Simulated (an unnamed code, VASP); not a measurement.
**NbB2: VASP beside the unnamed code**

Wanted: the spread between two codes on one cell, functional and k mesh. The cell is taken from a series of runs on this material, whose earlier steps may have relaxed, scaled, displaced or heated it; both programs get it as it stands.

Method: plane waves, with VASP 6.6.1 beside it; PBE with D3(BJ), in the unnamed code.

### Step 1. The structure

The structure is hexagonal, space group P6/mmm (No. 191). Conventional cell: a = 3.086 Å, b = 3.086 Å, c = 3.306 Å, α = 90.00°, β = 90.00°, γ = 120.00°. Nb has 12 B at 2.43 Å nearest. B has 3 B at 1.78 Å and 6 Nb at 2.43 Å nearest. Farther neighbours are not listed.

### Step 2. VASP: relaxation of cell and atoms, PBE with D3(BJ)

The relaxed volume is the usual yardstick between codes: in a stiff, nearly cubic crystal its relative difference is about their pressure difference at one cell divided by the bulk modulus.

Lines of VASP's logs that name or quote its potential files are left out.

INCAR reads:

```
SYSTEM = NbB2
PREC = Accurate
ENCUT = 500
EDIFF = 1E-07
NELM = 120
ISMEAR = 0
SIGMA = 0.1
LREAL = .FALSE.
ALGO = Normal
GGA = PE
IVDW = 12
NBANDS = 15
LASPH = .TRUE.
LORBIT = 11
LWAVE = .FALSE.
LCHARG = .FALSE.
ISIF = 3
IBRION = 2
NSW = 80
EDIFFG = -0.005
GGA_COMPAT = .FALSE.
NELMIN = 4
```

POSCAR reads:

```
NbB2
1.0
    3.0860000000      0.0000000000      0.0000000000
   -1.5430000000      2.6725540000      0.0000000000
    0.0000000000      0.0000000000      3.3060000000
Nb B
1 2
Direct
    0.0000000000      0.0000000000      0.0000000000
    0.3333333957      0.6666667914      0.5000000000
    0.6666666043      0.3333332086      0.5000000000
```

KPOINTS reads:

```
Automatic mesh
0
Gamma
15 15 10
0 0 0
```

The projector-augmented-wave data sets are Nb_sv and B (PBE family, release 64).

On the command line:

```
> mpirun -np 1 vasp_std
```

Numbers of over 12 decimals in the logs are rounded to 6 here.

Output:

```text
[banner, memory and clock lines left out]
running    1 mpi-ranks, on    1 nodes
 distrk:  each k-point on    1 cores,    1 groups
 distr:  one band on    1 cores,    1 groups

 POSCAR found type information on POSCAR NbB
 POSCAR found :  2 types and       3 ions
 LDA part: xc-table for (Slater+PW92), standard interpolation
 POSCAR, INCAR and KPOINTS ok, starting setup
 FFT: planning ... GRIDC
 FFT: planning ... GRID_SOFT
 FFT: planning ... GRID
 WAVECAR not read
 entering main loop
       N       E                     dE             d eps       ncg     rms          rms(c)
DAV:   1     0.136683893595E+03    0.13668E+03   -0.98892E+03  4868   0.122E+03
DAV:   2    -0.227529163214E+02   -0.15944E+03   -0.15470E+03  5987   0.413E+02
DAV:   3    -0.289884912766E+02   -0.62356E+01   -0.61038E+01  7850   0.688E+01
DAV:   4    -0.292021009174E+02   -0.21361E+00   -0.21339E+00  6342   0.117E+01
DAV:   5    -0.292088828063E+02   -0.67819E-02   -0.67802E-02  7927   0.187E+00    0.120E+01
DAV:   6    -0.257880281116E+02    0.34209E+01   -0.13567E+01  7841   0.284E+01    0.293E+00
DAV:   7    -0.258168145656E+02   -0.28786E-01   -0.51217E-01  5894   0.628E+00    0.196E+00
DAV:   8    -0.258182590863E+02   -0.14445E-02   -0.67304E-02  8835   0.227E+00    0.320E-01
DAV:   9    -0.258176638110E+02    0.59528E-03   -0.70014E-03  7602   0.802E-01    0.131E-01
DAV:  10    -0.258175402604E+02    0.12355E-03   -0.63647E-04  6233   0.250E-01    0.374E-02
DAV:  11    -0.258175431737E+02   -0.29133E-05   -0.46011E-05  7337   0.711E-02    0.157E-02
DAV:  12    -0.258175424103E+02    0.76343E-06   -0.35910E-06  7765   0.136E-02    0.231E-03
DAV:  13    -0.258175426774E+02   -0.26715E-06   -0.22755E-07  5291   0.605E-03    0.135E-03
DAV:  14    -0.258175426256E+02    0.51822E-07   -0.22994E-08  3690   0.170E-03
   1 F= -.27185538E+02 E0= -.27182800E+02  d E =-.271855E+02
[...]
2 F= -.27184195E+02 E0= -.27181534E+02  d E =0.134234E-02
[...]
3 F= -.27187050E+02 E0= -.27184345E+02  d E =-.151206E-02
 curvature:  -0.21 expect dE=-0.420E-04 dE for cont linesearch -0.198E-07
 trial: gam= 0.03215 g(F)=  0.320E-42 g(S)=  0.202E-03 ort =-0.260E-04 (trialstep = 0.885E+00)
 search vector abs. value=  0.208E-03
 bond charge predicted
       N       E                     dE             d eps       ncg     rms          rms(c)
DAV:   1    -0.258087016656E+02   -0.45357E-03   -0.14342E-02  5098   0.123E+00    0.903E-02
DAV:   2    -0.258085323373E+02    0.16933E-03   -0.55546E-04  6393   0.212E-01    0.465E-02
DAV:   3    -0.258084766251E+02    0.55712E-04   -0.18014E-04  7438   0.110E-01    0.677E-03
DAV:   4    -0.258084764242E+02    0.20083E-06   -0.41783E-06  5882   0.188E-02    0.384E-03
DAV:   5    -0.258084762536E+02    0.17064E-06   -0.29480E-07  6001   0.561E-03    0.872E-04
DAV:   6    -0.258084762724E+02   -0.18843E-07   -0.25701E-08  3361   0.202E-03
   4 F= -.27187154E+02 E0= -.27184468E+02  d E =-.104102E-03
 trial-energy change:   -0.000104  1 .order   -0.000105   -0.000178   -0.000032
 step:   1.0855(harm=  1.0778)  dis= 0.00000  next Energy=   -27.187157 (dE=-0.108E-03)
 reached required accuracy - stopping structural energy minimisation
```

OUTCAR, selected parts (step 2):

```text
ion  position               nearest neighbor table
   1  0.000  0.000  0.000-   3 2.43   3 2.43   2 2.43   2 2.43   2 2.43   3 2.43   2 2.43   3 2.43
                             3 2.43   3 2.43   2 2.43   2 2.43
   2  0.333  0.667  0.500-   3 1.78   3 1.78   3 1.78   1 2.43   1 2.43   1 2.43   1 2.43   1 2.43
                             1 2.43
   3  0.667  0.333  0.500-   2 1.78   2 1.78   2 1.78   1 2.43   1 2.43   1 2.43   1 2.43   1 2.43
                             1 2.43

  LATTYP: Found a hexagonal cell.
 ALAT       =     3.0860000000
 C/A-ratio  =     1.0712896954

 Subroutine GETGRP returns: Found 24 space group operations
 (whereof 24 operations were pure point group operations)

The static configuration has the point symmetry D_6h.

 Found    162 irreducible k-points:

   k-points           NKPTS =    162   k-points in BZ     NKDIM =    162   number of bands    NBANDS=     15

   dimension x,y,z NGX =    24 NGY =   24 NGZ =   24
   dimension x,y,z NGXF=    48 NGYF=   48 NGZF=   48

   ENCUT  =  500.0 eV  36.75 Ry    6.06 a.u.   5.63  5.63  6.03*2*pi/ulx,y,z

   NELECT =      19.0000    total number of electrons

 k-points in reciprocal lattice and weights: Automatic mesh
   0.00000000  0.00000000  0.00000000       0.000
   0.06666667  0.00000000  0.00000000       0.003
   0.13333333  0.00000000  0.00000000       0.003
   0.20000000  0.00000000  0.00000000       0.003
   0.26666667  0.00000000  0.00000000       0.003
   0.33333333 -0.00000000  0.00000000       0.003
   0.40000000  0.00000000  0.00000000       0.003
   0.46666667 -0.00000000  0.00000000       0.003
   0.06666667  0.06666667  0.00000000       0.003
[...]
0.33333333  0.26666667  0.50000000       0.005
   0.33333333  0.33333333  0.50000000       0.001

 Edisp (eV)   -1.37880

 average (electrostatic) potential at core
       1 -76.5751       2 -20.5893       3 -20.5893

 E-fermi :  12.8635

 k-point     1 :       0.0000    0.0000    0.0000
  band No.  band energies     occupation
    ...
      5      -1.5972      2.00000
      6       8.4361      2.00000
      7       8.4361      2.00000
      8       8.4823      2.00000
      9       9.6644      2.00000
     10      14.1487      0.00000
     11      14.1487      0.00000
     12      16.0567      0.00000
     13      16.0568      0.00000
     14      17.1686      0.00000
    ...

 k-point     2 :       0.0667    0.0000    0.0000
  band No.  band energies     occupation
    ...
      5      -1.5039      2.00000
      6       8.1985      2.00000
      7       8.4645      2.00000
      8       8.5552      2.00000
      9       9.5032      2.00000
     10      14.1015      0.00000
     11      14.3820      0.00000
     12      15.4234      0.00000
     13      15.5609      0.00000
     14      17.6136      0.00000
    ...

 k-point     3 :       0.1333    0.0000    0.0000
  band No.  band energies     occupation
    ...
      5      -1.2307      2.00000
      6       7.5821      2.00000
      7       8.5332      2.00000
      8       8.7392      2.00000
      9       9.1169      2.00000
     10      13.9712      0.00000
     11      14.5308      0.00000
     12      14.9339      0.00000
     13      14.9873      0.00000
     14      18.3402      0.00000
    ...

 Edisp (eV)   -1.37868

  Total       0.01240     0.01240    -0.01155     0.00000    -0.00000     0.00000
  in kB       0.73432     0.73432    -0.68371     0.00000    -0.00000     0.00000
  external pressure =        0.26 kB  Pullay stress =        0.00 kB

  energy-cutoff  :      500.00
  volume of cell :       27.06
      direct lattice vectors                 reciprocal lattice vectors
     3.081240346 -0.000000000  0.000000000     0.324544627  0.187375956  0.000000000
    -1.540620173  2.668432020 -0.000000000     0.000000000  0.374751911  0.000000000
     0.000000000 -0.000000000  3.290950475    -0.000000000  0.000000000  0.303863582

 POSITION                                       TOTAL-FORCE (eV/Angst)
 -----------------------------------------------------------------------------------
     -1.54062      2.66843     -0.00000         0.000000     -0.000000      0.000000
      0.00000      1.77896      1.64548        -0.000000     -0.000000      0.000000
      1.54062      0.88948      1.64548        -0.000000      0.000000      0.000000
 -----------------------------------------------------------------------------------
    total drift:                               -0.000000      0.000000     -0.000000

  FREE ENERGIE OF THE ION-ELECTRON SYSTEM (eV)
  ---------------------------------------------------
  free  energy   TOTEN  =       -27.1871537516 eV

  energy  without entropy=      -27.1817823875  energy(sigma->0) =      -27.18446807

 reached required accuracy - stopping structural energy minimisation

 total charge
# of ion       s       p       d       tot
------------------------------------------
    1        2.154   6.061   2.579  10.793
    2        0.672   1.318   0.000   1.990
    3        0.672   1.318   0.000   1.990
--------------------------------------------------
tot          3.498   8.698   2.579  14.774

[... 3 further parts left out ...]
```

### Step 3. The unnamed code: relaxation of cell and atoms, PBE with D3(BJ)

The unnamed code runs on its default PAW (the set named soft_2) files.

The same cell, functional, mesh and smearing now go to the unnamed code, which takes its cutoff from its data sets.

input.yaml reads:

```yaml
crystal:
  lattice:
    - [3.086, 0.0, 0.0]
    - [-1.543, 2.6725543961, 0.0]
    - [0.0, 0.0, 3.306]
  atoms:
    - { symbol: Nb, position: [0.0, 0.0, 0.0] }
    - { symbol: B, position: [0.3333333333, 0.6666666667, 0.5] }
    - { symbol: B, position: [0.6666666667, 0.3333333333, 0.5] }
kpoints:
  mp_grid: { grid: [15, 15, 10] }
hamiltonian:
  xc: pbe
  dispersion: d3bj
scf:
  occupations: { method: gaussian, width: 0.1 }
output:
  forces: true
  stress: true
  eigenvalues: true
relax:
  adjacent_minimum: "off"
  f_tol: 0.005
  max_steps: 60
  cell: { stress_tol: 0.03 }
```

On the command line:

```
> dft run input.yaml --threads 4 --pin off --max-ram 8192MiB --backend cpu --events-out ev --progress --plain --runs-dir out
```

Output:

```text
Engine: dft, aarch64-unknown-linux-gnu
Pseudopotentials: kind: paw
Pseudopotential: Nb, paw, valence charge 13, recommended cutoff 420 eV (normal), Nb.paw
Pseudopotential: B, paw, valence charge 3, recommended cutoff 420 eV (normal), B.paw
Functional definition: PBE
  parameter kappa = 0.804
  parameter beta = 0.066725
  exchange = pbe_x(kappa = kappa, mu = beta*pi^2/3)
  correlation = pbe_c(beta = beta)
Crystal: 3 atoms, lattice volume = 27.266 Å³
Basis set: ecut = 420 eV, 551 PW (Γ), exchange–correlation on 48×48×48 points (8 copies of the dense FFT grid, shifted against one another)
Bands: 14, of which v1, the nominal top of the filled ones, is band 10 counted from 1 (9 counted from 0)
Symmetry: 24 space group operations
Space group: P6/mmm (ITA 191), of the structure as read, at distance tolerance 3.0e-5 Å
k-points: 162 of 2250
Non-local potential: Nb, projectors of the file, l = 0: 3, l = 1: 2, l = 2: 2, l = 3: 1
Non-local potential: B, projectors of the file, l = 0: 2, l = 1: 2, l = 2: 1
PAW form: soft (Blöchl's): semilocal exchange-correlation on the pseudo side does not see the compensation charge
PAW one-centre angular grid: Nb, 590 points (default); XC on 64 Gauss nodes
PAW one-centre angular grid: B, 110 points (default); XC on 64 Gauss nodes
Initial density: superposition of atomic densities (neutral atoms: chi_scale 0, normalization atom), corrected by the library's trained network
Initial wavefunctions: pseudopotential atomic-orbital guess
Functional: x = pbe(κ = 0.804, μ = 0.219515), c = pbe(β = 0.066725)
SCF iter   1: F=—  HF=-4867.664898 eV  |F-HF|=—  |Δ(HF+E_count)|=         —  Δρ=1.42e-3  dr2=4.31e-4  ethr=1.77e-3  ⟨swp⟩=5.2  Hψ=12104  notcnv=0
preconditioner: auto → none  [metal: Δε(μ)=0.034 eV  Ē_g=9.461 eV  σ=0.100 eV  W_gap=0.19  n_scr=8 (ndim 8)  ℏωp=23.6 eV  f_vac=0.000  D(μ)=1.09/eV (n_scr^D=8)  sad-step TF]
SCF iter   2: F=—  HF=-4867.664661 eV  |F-HF|=—  |Δ(HF+E_count)|=   2.36e-4  Δρ=9.00e-4  dr2=2.29e-4  ethr=2.27e-6  ⟨swp⟩=1.9  Hψ=4007  notcnv=0
SCF iter   3: F=—  HF=-4867.664655 eV  |F-HF|=—  |Δ(HF+E_count)|=   5.88e-6  Δρ=3.63e-4  dr2=2.12e-5  ethr=1.21e-6  ⟨swp⟩=2.0  Hψ=3499  notcnv=0
SCF iter   4: F=—  HF=-4867.664649 eV  |F-HF|=—  |Δ(HF+E_count)|=   6.84e-6  Δρ=1.22e-4  dr2=1.95e-6  ethr=1.11e-7  ⟨swp⟩=2.0  Hψ=3521  notcnv=0
SCF iter   5: F=—  HF=-4867.664648 eV  |F-HF|=—  |Δ(HF+E_count)|=   4.95e-7  Δρ=3.49e-5  dr2=1.69e-7  ethr=1.03e-8  ⟨swp⟩=2.0  Hψ=3744  notcnv=0
SCF iter   6: F=-4867.664648 eV  HF=-4867.664648 eV  |F-HF|=6.50e-9  |Δ(HF+E_count)|=   7.33e-8  Δρ=8.43e-6  dr2=9.16e-9  ethr=5.26e-10  ⟨swp⟩=5.1  Hψ=7512  notcnv=0
SCF 1 converged in 6 iterations: F = -4867.664648 eV  dr2 = 9.16e-9
  greatest PAW one-centre occupation: 0.998 electrons in one spin orbital (limit 2), on the Nb atom at site 0 (counted from 0), in its partial waves of l = 0
relax step   1: F+E_penalty+E_count = -4867.66464803 eV  Δ(F+E_penalty+E_count) = +0.000e0 eV  max|allowed force component| = 2.220e-16 eV/Å  Δτ_max = 0.0000 Å  P = -1.865 GPa  Ω = 27.266 Å³  (6 SCF iters, dr2 threshold 1.00e-7 eV, accepted)
[...]
relax step   2: F+E_penalty+E_count = -4867.66594180 eV  Δ(F+E_penalty+E_count) = -1.294e-3 eV  max|allowed force component| = 8.450e-16 eV/Å  Δτ_max = 0.0000 Å  P = +0.417 GPa  Ω = 27.053 Å³  energy of the carried Pulay correction = +2.738e-4 eV  (6 SCF iters, dr2 threshold 3.00e-7 eV, accepted)
[...]
relax step   3: F+E_penalty+E_count = -4867.66600291 eV  Δ(F+E_penalty+E_count) = -6.111e-5 eV  max|allowed force component| = 1.234e-16 eV/Å  Δτ_max = 0.0000 Å  P = -0.003 GPa  Ω = 27.094 Å³  energy of the carried Pulay correction = +2.234e-4 eV  (6 SCF iters, dr2 threshold 3.00e-7 eV, accepted)
[...]
relax step   4: F+E_penalty+E_count = -4867.66577838 eV  Δ(F+E_penalty+E_count) = +2.245e-4 eV  max|allowed force component| = 1.049e-16 eV/Å  Δτ_max = 0.0000 Å  P = -0.013 GPa  Ω = 27.094 Å³  stress off target by 2.94e-2 GPa  SCF on the basis re-selected at this cell (its energy is not comparable with the rows above)  (8 SCF iters)
basis re-selected at this cell: Δ(F+E_penalty+E_count) = +2.245e-4 eV, ΔP = -0.010 GPa vs the last step (what re-selecting the basis moved, of the pressure what is left beyond the Pulay correction that the steps carried, after the strain that the cell walked since its last selection, with what the two solves' SCF thresholds leave and, on support functions, any second-order correction that the steps lacked; it is no m [...]
SCF converged after 8 iterations
Free energy (F): -4867.665778 eV
Harris-Foulkes:  -4867.665778 eV  (|F-HF|=1.82e-12)
Internal energy: -4867.660390 eV  (E = F + TS)
E sigma→0 (E₀):  -4867.663084 eV
Entropy (-TS):   -0.005388 eV (-1.796 meV/atom)
Fermi energy:    18.907137 eV
--- Per-component energies (eV) ---
  E_band       = -11.797916
  E_kinetic    = 499.829022
  E_local      = -694.840542  (includes V_loc(G=0)·N_el)
  E_nonlocal   = 140.728490
  E_hartree    = 224.590832
  E_xc         = -243.411312
  E_vxc        = -294.133914  (∫ρ·V_xc dr)
  E_paw        = -3230.452896  (= ΣΔE_a)
  E_vpaw       = -112.562641  (= ΣTr[D̂ρ^β])
  E_aug_tail   = 0.000005  (compensation charges beyond the density's cutoff)
  E_ewald      = -1562.726792
  E_disp       = -1.377197  (pairwise vdW)
  E_smearing   = -0.005388  (= −TS)
  E_closure    = 0.000000  (closes the sum)
  Σ components = -4867.665778   (vs F -4867.665778, Δ=0.00e0)
--- Forces (eV/Å), atoms counted from 1 ---
  atom   1  Nb     0.00000000     0.00000000     0.00000000
  atom   2  B     -0.00000000    -0.00000000    -0.00000000
  atom   3  B     -0.00000000     0.00000000     0.00000000
  max |Σ_I F_I| component: 3.70e-17 eV/Å
--- Stress (GPa, compression-positive) ---
       -0.005084       0.000000      -0.000000
        0.000000      -0.005084      -0.000000
       -0.000000      -0.000000      -0.029407
  P = ⅓ Tr σ = -0.0132 GPa (-0.132 kbar)
--- Band table (eV; the first three rows and the last of 162) ---
  k-point 0: bands = [... 6 lower, 14.4846, 14.5334, 15.7115, 20.1898, 20.1898, 22.0891, 22.0891, 23.2113]
  k-point 1: bands = [... 6 lower, 14.5986, 14.5986, 16.2732, 19.5793, 19.5793, 21.7292, 21.7292, 23.2739]
  k-point 2: bands = [... 6 lower, 14.9384, 14.9384, 17.2047, 18.5897, 18.5897, 20.8171, 20.8171, 23.2391]
  k-point 161: bands = [... 6 lower, 12.6567, 14.5219, 14.5219, 21.1870, 23.6324, 23.6324, 24.0721, 24.0721]
--- Relaxed structure (3 steps of the walk, 3 accepted, 1 SCFs on fresh bases) ---
  F+E_penalty+E_count = -4867.66577838 eV   max|allowed force component| = 1.049e-16 eV/Å   (the final SCF, on the basis selected at the relaxed cell)
  cell:  # Å, volume = 27.0936 Å³
    - [3.082325, 0, 0]
    - [-1.541163, 2.669372, -2.548188813747817e-19]
    - [0, -3.152157438058951e-19, 3.292901]
  atoms:
    - { symbol: Nb, position: [0, 0, 0] }
    - { symbol: B, position: [0.333333, 0.666667, 0.500000] }
    - { symbol: B, position: [0.666667, 0.333333, 0.500000] }
```

Elapsed: 7.9 s, on 4 threads of Arm Neoverse N1, shared host; peak memory 0.37 GiB.

### Step 4. Comparison

Known differences besides the potentials themselves: the cutoff is 420 eV in the unnamed code and 500 eV in VASP; the unnamed code adds a Pulay correction to the stress that steers its cell, VASP none. Total energies have different zeros and are not compared.

Both answers:

| quantity | unnamed code | VASP | difference |
| --- | --- | --- | --- |
| volume (Å³) | 27.09 | 27.06 | +0.13 % |
| edge a after relaxation, in the typed setting (Å) | 3.082 | 3.081 | +0.04 % |
| edge c after relaxation, in the typed setting (Å) | 3.293 | 3.291 | +0.06 % |

### Step 5. What came out

| Property | Result |
| --- | --- |
| difference in volume (relaxation of cell and atoms, PBE with D3(BJ)) | 0.13 % |

In words: The difference in volume is 0.13 % (relaxation of cell and atoms, PBE with D3(BJ)), within the 1.2 % picked in this series as the mark of a large difference, as far as the stopping tolerances let one tell. 2 further pairs of this series are not shown here. How closely two codes agree says nothing of how well the functional describes the real material.

[Lines on the potential files, build, host, timing and source positions are cut from VASP's logs without a mark.]

[Logs are printed without paths, hosts, clocks, repeated set-up lines and the standing remarks that a program may print on its own settings, such as how far it seeks lower states.]

[Hosts, paths, dates, database ids (printed as entryN), source tags and the programs' standing remarks are cut or masked in the printed files.]

[VASP runs that did not converge can be left out without a line of their own.]
